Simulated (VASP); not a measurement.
# CuTe under strain, part 3 of 4

Aim: follow the pressure of CuTe through compression, expansion and shear. All runs use r2SCAN. Left out of this account: 1 further run (fields: a reference on another mesh). The start is a cell from a database of measured crystal structures.

VASP 6.6.1; r2SCAN, no spin polarisation; plane waves and PAW (Cu, Te).

Still holding for the runs below: This run has no spin polarisation, although Cu can carry a moment. The k-mesh is coarse for a metal. Spin-orbit coupling is off here; with elements this heavy it splits and shifts levels by tenths of an eV or more.

So far, pressure (GPa): step 2 (bands, cell as listed) -0.412; step 3 (cell volume +4.0 %) -2.86; step 4 (cell volume +8.0 %) -4.95.

## 5. Bands, sheared, principal strains -1.1, -0.2, +1.3 %

The cell is sheared at fixed volume, which lowers its symmetry.

Input file INCAR:

```
SYSTEM = CuTe
PREC = Accurate
ENCUT = 400
EDIFF = 1E-06
NELM = 100
ISMEAR = -1
SIGMA = 0.05
LREAL = .FALSE.
ALGO = Normal
METAGGA = R2SCAN
LASPH = .TRUE.
NBANDS = 31
LORBIT = 11
LWAVE = .FALSE.
LCHARG = .FALSE.
KPAR = 4
```

Input file POSCAR:

```
CuTe
1.0
    3.1603570000      0.0162690000      0.0167670000
    0.0211010000      4.0609620000      0.0295580000
    0.0369670000      0.0502450000      6.9980320000
Cu Te
2 2
Direct
    0.0000000000      0.5000000000      0.4527000000
    0.5000000000      0.0000000000      0.5473000000
    0.0000000000      0.0000000000      0.2213000000
    0.5000000000      0.5000000000      0.7787000000
```

Input file KPOINTS:

```
Automatic mesh
0
Gamma
10 7 5
0 0 0
```

Input file KPOINTS_OPT:

```
Line mode
16
Line-mode
Reciprocal
  0.00000000  -0.50000000   0.00000000 X
  0.00000000   0.00000000   0.00000000 GAMMA

  0.00000000   0.00000000   0.00000000 GAMMA
 -0.50000000   0.00000000   0.00000000 Y

 -0.50000000  -0.50000000   0.00000000 L
  0.00000000   0.00000000   0.00000000 GAMMA

  0.00000000   0.00000000   0.00000000 GAMMA
  0.00000000   0.00000000  -0.50000000 Z

  0.00000000  -0.50000000  -0.50000000 N
  0.00000000   0.00000000   0.00000000 GAMMA

  0.00000000   0.00000000   0.00000000 GAMMA
 -0.50000000   0.00000000  -0.50000000 M

 -0.50000000  -0.50000000  -0.50000000 R
  0.00000000   0.00000000   0.00000000 GAMMA
```

PAW data sets: Cu and Te (PBE family, release 64).

The run is started by

```sh
$ mpirun -np 4 vasp_std
```

The log of the run:

```text
[... set-up lines as in an earlier step ...]
 entering main loop
       N       E                     dE             d eps       ncg     rms          rms(c)
DAV:   1     0.166917787473E+03    0.16692E+03   -0.11846E+04 10920   0.106E+03
DAV:   2    -0.596984832832E+02   -0.22662E+03   -0.20821E+03 11444   0.252E+02
DAV:   3    -0.787521822850E+02   -0.19054E+02   -0.18176E+02 13712   0.895E+01
DAV:   4    -0.793785824448E+02   -0.62640E+00   -0.62480E+00 14260   0.155E+01
DAV:   5    -0.794023436557E+02   -0.23761E-01   -0.23758E-01 15694   0.288E+00    0.141E+01
DAV:   6    -0.749315258015E+02    0.44708E+01   -0.24014E+01 13674   0.114E+02    0.110E+01
DAV:   7    -0.727091356483E+02    0.22224E+01   -0.53061E+00 14316   0.607E+01    0.441E+00
DAV:   8    -0.728600532529E+02   -0.15092E+00   -0.10078E+00 15641   0.238E+01    0.285E+00
DAV:   9    -0.727402326200E+02    0.11982E+00   -0.43022E-01 15120   0.170E+01    0.750E-01
DAV:  10    -0.727474488960E+02   -0.72163E-02   -0.48100E-02 16671   0.531E+00    0.534E-01
DAV:  11    -0.727433308891E+02    0.41180E-02   -0.11632E-02 16447   0.251E+00    0.240E-01
DAV:  12    -0.727438259207E+02   -0.49503E-03   -0.12895E-03 17432   0.532E-01    0.140E-01
DAV:  13    -0.727433580137E+02    0.46791E-03   -0.91936E-04 14581   0.871E-01    0.200E-02
DAV:  14    -0.727433798206E+02   -0.21807E-04   -0.11515E-04 13119   0.580E-02    0.185E-02
DAV:  15    -0.727433788944E+02    0.92624E-06   -0.29615E-06 14657   0.190E-02
   1 F= -.72743379E+02 E0= -.72733481E+02  d E =-.197958E-01
 Start KPOINTS_OPT (optional k-point list driver)
k-point batch [1-112\112]
       N       E                     dE             ncg
DAV:   1     0.401791139422E+05   -0.14261E+05     6944
DAV:   2     0.146818409476E+05   -0.25497E+05     7175
DAV:   3     0.122799148114E+05   -0.24019E+04     8653
DAV:   4     0.121966059921E+05   -0.83309E+02     8946
DAV:   5     0.121932384147E+05   -0.33676E+01     9862
DAV:   6     0.121931585027E+05   -0.79912E-01     9471
DAV:   7     0.121931566855E+05   -0.18172E-02     9981
DAV:   8     0.121931566736E+05   -0.11838E-04     7000
DAV:   9     0.121931566725E+05   -0.10816E-05     5481
DAV:  10     0.121931566722E+05   -0.37339E-06     5579
```

The job ended after 6 min (4 MPI ranks of Intel Xeon Platinum 8375C at 2.90GHz (Ice Lake), shared host; peak memory 2.1 GiB).

Parts of OUTCAR (step 5):

```text
   k-points           NKPTS =    176   k-points in BZ     NKDIM =    176   number of bands    NBANDS=     31

   ENCUT  =  400.0 eV  29.40 Ry    5.42 a.u.   5.15  6.62 11.41*2*pi/ulx,y,z

   NELECT =      34.0000    total number of electrons

 E-fermi :   6.3438

 k-point     1 :       0.0000    0.0000    0.0000
  band No.  band energies     occupation
    ...
     11       3.7804      2.00000
     12       3.9639      2.00000
     13       4.1212      2.00000
     14       4.4724      2.00000
     15       5.3749      2.00000
     16       6.6257      0.00709
     17       8.3061      0.00000
     18       8.3592      0.00000
     19       9.2518      0.00000
     20       9.7561      0.00000
    ...

  Total        0.5748013     -0.5613163     -0.6869225     -0.1046755     -0.4524815     -0.1592117
  in kB       10.2549517    -10.0143690    -12.2552915     -1.8675020     -8.0726606     -2.8404741
  external PRESSURE =      -4.0049029 kB  Pullay stress =       0.0000000 kB

 POSITION                                       TOTAL-FORCE (eV/Angst)
 -----------------------------------------------------------------------------------
      0.02729      2.05323      3.18279        -0.001979     -0.064587      0.124180
      1.60041      0.03563      3.83841         0.001979      0.064587     -0.124180
      0.00818      0.01112      1.54866         0.030563      0.094727      0.358590
      1.61952      2.07774      5.47253        -0.030563     -0.094727     -0.358590
 -----------------------------------------------------------------------------------
    total drift:                                0.000000      0.000000     -0.000000

  FREE ENERGIE OF THE ION-ELECTRON SYSTEM (eV)
  ---------------------------------------------------
  free  energy   TOTEN  =       -72.7433788944 eV

  energy  without entropy=      -72.7235830993  energy(sigma->0) =      -72.73348100

[... 1 part as in an earlier step ...]

[... 14 further parts left out ...]
```

The path and its labels are those of the sheared lattice, so a letter need not mean the same point as in the unstrained cell.

This step gave:

| Property | Result |
| --- | --- |
| SCF cycles | 15 |
| irreducible k-points | 176 |
| symmetry operations | 2 |
| free energy (TOTEN) | -72.7434 eV |
| energy at zero smearing | -72.7335 eV |
| Fermi energy | 6.344 eV |
| pressure | -0.4005 GPa |

Electronic bands along the path, in eV, zero at the Fermi level; # counts the bands kept:

| point | #11 | #12 | #13 | #14 | #15 | #16 | #17 | #18 |
| --- | --- | --- | --- | --- | --- | --- | --- | --- |
| X | -2.36 | -2.35 | -2.20 | -2.16 | 3.14 | 3.15 | 4.36 | 4.61 |
| 0.53 of the way | -2.53 | -2.03 | -1.56 | -1.31 | 2.36 | 3.42 | 3.46 | 3.59 |
| Γ | -2.22 | -1.87 | -0.97 | 0.28 | 1.96 | 2.02 | 2.91 | 3.41 |
| 0.47 of the way | -2.25 | -1.63 | -1.02 | -0.59 | -0.37 | 0.58 | 2.68 | 3.44 |
| Y | -2.39 | -2.38 | -1.38 | -1.33 | 0.53 | 0.55 | 3.35 | 3.56 |
| jump to L | -2.17 | -2.15 | -1.77 | -1.75 | -1.66 | -1.60 | 2.48 | 2.56 |
| 0.47 of the way | -2.39 | -2.31 | -1.49 | -1.40 | -0.83 | -0.75 | 3.83 | 4.02 |
| Γ | -2.22 | -1.87 | -0.97 | 0.28 | 1.96 | 2.02 | 2.91 | 3.41 |
| 0.47 of the way | -2.15 | -1.87 | -1.53 | -0.02 | 2.09 | 2.63 | 3.14 | 3.23 |
| Z | -2.09 | -2.02 | -1.87 | -0.39 | 2.31 | 2.92 | 3.00 | 3.53 |
| jump to N | -2.36 | -2.35 | -1.81 | -1.70 | 1.88 | 2.06 | 3.14 | 3.19 |
| 0.53 of the way | -2.53 | -2.03 | -1.98 | -0.94 | 2.45 | 2.57 | 3.30 | 4.36 |
| Γ | -2.22 | -1.87 | -0.97 | 0.28 | 1.96 | 2.02 | 2.91 | 3.41 |
| 0.47 of the way | -2.25 | -1.50 | -1.16 | -0.94 | -0.44 | 0.35 | 3.14 | 3.62 |
| M | -2.29 | -2.29 | -0.71 | -0.61 | 0.53 | 0.58 | 1.74 | 1.90 |
| jump to R | -2.24 | -2.22 | -1.93 | -1.91 | -1.52 | -1.49 | 3.66 | 3.82 |
| 0.47 of the way | -2.32 | -2.31 | -1.77 | -1.27 | -1.17 | -0.29 | 3.34 | 4.32 |
| Γ | -2.22 | -1.87 | -0.97 | 0.28 | 1.96 | 2.02 | 2.91 | 3.41 |

Of the projections kept (Cu, Te), the largest for each band there; the rest of the weight can lie on other orbitals:

```
point      #11      #12      #13      #14      #15      #16      #17      #18
    X  Cu 1.00  Cu 1.00  Cu 0.96  Cu 0.95  Te 0.91  Te 0.92  Te 0.54  Te 0.55
    Γ  Cu 0.79  Cu 1.00  Te 0.54  Te 0.53  Te 0.87  Te 0.56  Cu 0.76  Te 0.90
    Y  Cu 0.96  Cu 0.96  Cu 0.81  Cu 0.80  Te 0.59  Te 0.59  Te 0.59  Te 0.59
    L  Cu 0.95  Cu 0.95  Cu 0.86  Cu 0.86  Cu 0.66  Cu 0.66  Cu 0.62  Cu 0.58
    Γ  Cu 0.79  Cu 1.00  Te 0.54  Te 0.53  Te 0.87  Te 0.56  Cu 0.76  Te 0.90
    Z  Cu 0.84  Cu 0.67  Cu 1.00  Cu 0.52  Te 0.86  Te 0.88  Cu 0.75  Te 0.57
```

Force by atom:

```csv
atom,x (eV/Å),y (eV/Å),z (eV/Å),size
Cu1,-0.002,-0.065,0.124,0.140
Cu2,0.002,0.065,-0.124,0.140
Te3,0.031,0.095,0.359,0.372
Te4,-0.031,-0.095,-0.359,0.372
```

 The pressure is -0.40 GPa, and the symmetry operations fall from 8 to 2.

## 6. Bands, volume times 0.96

The cell is compressed evenly, with fractional positions held.

INCAR is that of step 5.

Input file POSCAR:

```
CuTe
1.0
    3.1123596378      0.0000000000      0.0000000000
    0.0000000000      4.0366959233      0.0000000000
    0.0000000000      0.0000000000      6.8619884756
Cu Te
2 2
Direct
    0.0000000000      0.5000000000      0.4527000000
    0.5000000000      0.0000000000      0.5473000000
    0.0000000000      0.0000000000      0.2213000000
    0.5000000000      0.5000000000      0.7787000000
```

KPOINTS is that of step 5.

Input file KPOINTS_OPT:

```
Line mode
16
Line-mode
Reciprocal
  0.00000000   0.00000000   0.00000000 GAMMA
  0.50000000   0.00000000   0.00000000 X

  0.50000000   0.00000000   0.00000000 X
  0.50000000   0.50000000   0.00000000 S

  0.50000000   0.50000000   0.00000000 S
  0.00000000   0.50000000   0.00000000 Y

  0.00000000   0.50000000   0.00000000 Y
  0.00000000   0.00000000   0.00000000 GAMMA

  0.00000000   0.00000000   0.00000000 GAMMA
  0.00000000   0.00000000   0.50000000 Z

  0.00000000   0.00000000   0.50000000 Z
  0.50000000   0.00000000   0.50000000 U

  0.50000000   0.00000000   0.50000000 U
  0.50000000   0.50000000   0.50000000 R

  0.50000000   0.50000000   0.50000000 R
  0.00000000   0.50000000   0.50000000 T

  0.00000000   0.50000000   0.50000000 T
  0.00000000   0.00000000   0.50000000 Z

  0.00000000   0.50000000   0.00000000 Y
  0.00000000   0.50000000   0.50000000 T

  0.50000000   0.00000000   0.50000000 U
  0.50000000   0.00000000   0.00000000 X

  0.50000000   0.50000000   0.00000000 S
  0.50000000   0.50000000   0.50000000 R
```

The run is started by

```sh
$ mpirun -np 4 vasp_std
```

The log of the run:

```text
[... set-up lines as in an earlier step ...]
 entering main loop
       N       E                     dE             d eps       ncg     rms          rms(c)
DAV:   1     0.168474605258E+03    0.16847E+03   -0.11875E+04  4472   0.107E+03
DAV:   2    -0.591409972337E+02   -0.22762E+03   -0.20938E+03  4695   0.255E+02
DAV:   3    -0.786627104066E+02   -0.19522E+02   -0.18578E+02  5636   0.908E+01
DAV:   4    -0.792872466257E+02   -0.62454E+00   -0.62281E+00  5864   0.156E+01
DAV:   5    -0.793113521805E+02   -0.24106E-01   -0.24102E-01  6215   0.292E+00    0.146E+01
DAV:   6    -0.748261956603E+02    0.44852E+01   -0.23393E+01  5645   0.114E+02    0.111E+01
DAV:   7    -0.726792992608E+02    0.21469E+01   -0.52203E+00  5812   0.617E+01    0.466E+00
DAV:   8    -0.728261921929E+02   -0.14689E+00   -0.91113E-01  6564   0.224E+01    0.277E+00
DAV:   9    -0.727137450535E+02    0.11245E+00   -0.42291E-01  6026   0.173E+01    0.744E-01
DAV:  10    -0.727179222528E+02   -0.41772E-02   -0.46181E-02  6764   0.528E+00    0.456E-01
DAV:  11    -0.727155055898E+02    0.24167E-02   -0.90350E-03  7120   0.196E+00    0.296E-01
DAV:  12    -0.727164958564E+02   -0.99027E-03   -0.13973E-03  7027   0.909E-01    0.216E-01
DAV:  13    -0.727153940502E+02    0.11018E-02   -0.22263E-03  5894   0.137E+00    0.218E-02
DAV:  14    -0.727154387981E+02   -0.44748E-04   -0.24114E-04  5318   0.931E-02    0.202E-02
DAV:  15    -0.727154382594E+02    0.53878E-06   -0.74362E-06  7088   0.387E-02
   1 F= -.72715438E+02 E0= -.72706857E+02  d E =-.171618E-01
 Start KPOINTS_OPT (optional k-point list driver)
k-point batch [1-72\192]
       N       E                     dE             ncg
DAV:   1     0.246904789364E+05   -0.22505E+05     4471
DAV:   2     0.824229048905E+04   -0.16448E+05     4695
DAV:   3     0.669765623529E+04   -0.15446E+04     5483
DAV:   4     0.664504140559E+04   -0.52615E+02     5717
DAV:   5     0.664302108902E+04   -0.20203E+01     6404
DAV:   6     0.664298025129E+04   -0.40838E-01     5962
DAV:   7     0.664297918545E+04   -0.10658E-02     6444
DAV:   8     0.664297917937E+04   -0.60856E-05     4352
DAV:   9     0.664297917878E+04   -0.58614E-06     3471
[...]
k-point batch [145-192\192]
       N       E                     dE             ncg
DAV:   1     0.294340803469E+05   -0.31456E+05     2976
DAV:   2     0.184683668357E+05   -0.10966E+05     3165
DAV:   3     0.174732247730E+05   -0.99514E+03     3698
DAV:   4     0.174407972096E+05   -0.32428E+02     3873
DAV:   5     0.174396679365E+05   -0.11293E+01     4298
DAV:   6     0.174396461946E+05   -0.21742E-01     4028
DAV:   7     0.174396457276E+05   -0.46706E-03     4268
DAV:   8     0.174396457242E+05   -0.33269E-05     2886
DAV:   9     0.174396457239E+05   -0.38604E-06     2416
```

Run time: 4.2 min. Hardware: 4 MPI ranks; peak memory 1.2 GiB.

Parts of OUTCAR (step 6):

```text
   ENCUT  =  400.0 eV  29.40 Ry    5.42 a.u.   5.08  6.58 11.19*2*pi/ulx,y,z

   NELECT =      34.0000    total number of electrons

 E-fermi :   6.8760

 k-point     1 :       0.0000    0.0000    0.0000
  band No.  band energies     occupation
    ...
     11       4.1500      2.00000
     12       4.3405      2.00000
     13       4.4338      2.00000
     14       4.8861      2.00000
     15       5.8838      2.00000
     16       7.1501      0.00830
     17       8.9559      0.00000
     18       8.9563      0.00000
     19       9.6618      0.00000
     20      10.5443      0.00000
    ...

  Total        2.3233672      0.9995015      1.1982423      0.0000000      0.0000000      0.0000000
  in kB       43.1780121     18.5749751     22.2684222      0.0000000      0.0000000      0.0000000
  external PRESSURE =      28.0071365 kB  Pullay stress =       0.0000000 kB

 POSITION                                       TOTAL-FORCE (eV/Angst)
 -----------------------------------------------------------------------------------
      0.00000      2.01835      3.10642         0.000000      0.000000      0.110530
      1.55618      0.00000      3.75557         0.000000      0.000000     -0.110530
      0.00000      0.00000      1.51856         0.000000      0.000000     -0.032928
      1.55618      2.01835      5.34343         0.000000      0.000000      0.032928
 -----------------------------------------------------------------------------------
    total drift:                               -0.000000      0.000000      0.000000

  FREE ENERGIE OF THE ION-ELECTRON SYSTEM (eV)
  ---------------------------------------------------
  free  energy   TOTEN  =       -72.7154382594 eV

  energy  without entropy=      -72.6982764721  energy(sigma->0) =      -72.70685737

[... 4 parts as in an earlier step ...]

[... 12 further parts left out ...]
```

Numbers from this step:

| Quantity | Value |
| --- | --- |
| irreducible k-points | 72 |
| symmetry operations | 8 |
| free energy (TOTEN) | -72.7154 eV |
| energy at zero smearing | -72.7069 eV |
| Fermi energy | 6.876 eV |
| pressure | 2.801 GPa |

The electronic bands at the labelled points (eV, zero at the Fermi level; # counts the bands kept):

```csv
point,#11,#12,#13,#14,#15,#16,#17,#18
Γ,-2.44,-1.99,-0.99,0.27,2.08,2.08,2.79,3.67
0.47 of the way,-2.40,-1.70,-1.14,-0.57,-0.34,0.60,2.76,3.31
X,-2.52,-2.52,-1.43,-1.43,0.53,0.53,3.58,3.58
0.47 of the way,-2.51,-2.51,-1.47,-1.47,-0.93,-0.93,3.23,3.23
S,-2.27,-2.27,-1.86,-1.86,-1.74,-1.74,2.49,2.49
0.47 of the way,-2.55,-2.55,-1.98,-1.98,-1.11,-1.11,4.48,4.48
Y,-2.50,-2.50,-2.33,-2.33,3.35,3.35,4.72,4.72
0.47 of the way,-2.71,-2.19,-1.92,-1.61,2.61,3.66,3.70,3.92
Γ,-2.44,-1.99,-0.99,0.27,2.08,2.08,2.79,3.67
0.53 of the way,-2.35,-1.99,-1.70,-0.15,2.25,2.66,3.21,3.41
Z,-2.24,-2.18,-1.99,-0.47,2.46,2.90,3.12,3.40
0.47 of the way,-2.39,-1.77,-1.25,-0.87,-0.87,-0.06,3.55,4.38
U,-2.42,-2.42,-0.66,-0.66,0.55,0.55,1.83,1.83
0.47 of the way,-2.47,-2.47,-1.24,-1.24,-0.59,-0.59,2.50,2.50
R,-2.35,-2.35,-2.07,-2.07,-1.58,-1.58,3.86,3.86
0.47 of the way,-2.63,-2.63,-1.60,-1.60,-0.79,-0.79,2.90,2.90
T,-2.50,-2.50,-1.86,-1.86,2.00,2.00,3.37,3.37
0.53 of the way,-2.70,-2.15,-2.15,-1.31,2.83,3.21,3.25,3.52
Z,-2.24,-2.18,-1.99,-0.47,2.46,2.90,3.12,3.40
jump to Y,-2.50,-2.50,-2.33,-2.33,3.35,3.35,4.72,4.72
0.53 of the way,-2.51,-2.51,-2.14,-2.14,2.97,2.97,3.36,3.36
T,-2.50,-2.50,-1.86,-1.86,2.00,2.00,3.37,3.37
jump to U,-2.42,-2.42,-0.66,-0.66,0.55,0.55,1.83,1.83
0.47 of the way,-2.46,-2.46,-1.08,-1.08,0.54,0.54,2.60,2.60
X,-2.52,-2.52,-1.43,-1.43,0.53,0.53,3.58,3.58
jump to S,-2.27,-2.27,-1.86,-1.86,-1.74,-1.74,2.49,2.49
```

Of the projections kept (Cu, Te), the largest for each band there; the rest of the weight can lie on other orbitals:

| point | #11 | #12 | #13 | #14 | #15 | #16 | #17 | #18 |
| --- | --- | --- | --- | --- | --- | --- | --- | --- |
| Γ | Cu 0.82 | Cu 1.00 | Te 0.55 | Te 0.53 | Te 0.54 | Te 0.87 | Cu 0.76 | Te 0.90 |
| X | Cu 0.96 | Cu 0.96 | Cu 0.81 | Cu 0.81 | Te 0.58 | Te 0.58 | Te 0.59 | Te 0.59 |
| S | Cu 0.94 | Cu 0.94 | Cu 0.85 | Cu 0.85 | Cu 0.66 | Cu 0.66 | Cu 0.58 | Cu 0.58 |
| Y | Cu 1.00 | Cu 1.00 | Cu 0.95 | Cu 0.95 | Te 0.91 | Te 0.91 | Te 0.55 | Te 0.55 |
| Γ | Cu 0.82 | Cu 1.00 | Te 0.55 | Te 0.53 | Te 0.54 | Te 0.87 | Cu 0.76 | Te 0.90 |
| Z | Cu 0.70 | Cu 0.84 | Cu 1.00 | Cu 0.53 | Te 0.85 | Cu 0.78 | Te 0.90 | Te 0.54 |

Force by atom:

```csv
atom,x (eV/Å),y (eV/Å),z (eV/Å),size
Cu1,0.000,0.000,0.111,0.111
Cu2,0.000,0.000,-0.111,0.111
Te3,0.000,0.000,-0.033,0.033
Te4,0.000,0.000,0.033,0.033
```

 The pressure is 2.80 GPa.

Between step 2 and this run (cell volume -4.0 %) the value for the pressure moves from -0.412 GPa to 2.80 GPa.

(Part 3 of 4 ends here.)

[Lines on the potential files, build, host, timing and source positions are cut from VASP's logs without a mark.]

[Logs are printed without paths, hosts, clocks, repeated set-up lines and the standing remarks that a program may print on its own settings, such as how far it seeks lower states.]

[Hosts, paths, dates, database ids (printed as entryN), source tags and the programs' standing remarks are cut or masked in the printed files.]

[A measured line is paired with the nearest computed mode of its activity, which favours agreement.]

[In band tables of VASP the shares of atoms and orbitals are scaled to a sum of 1 inside the atoms' spheres.]
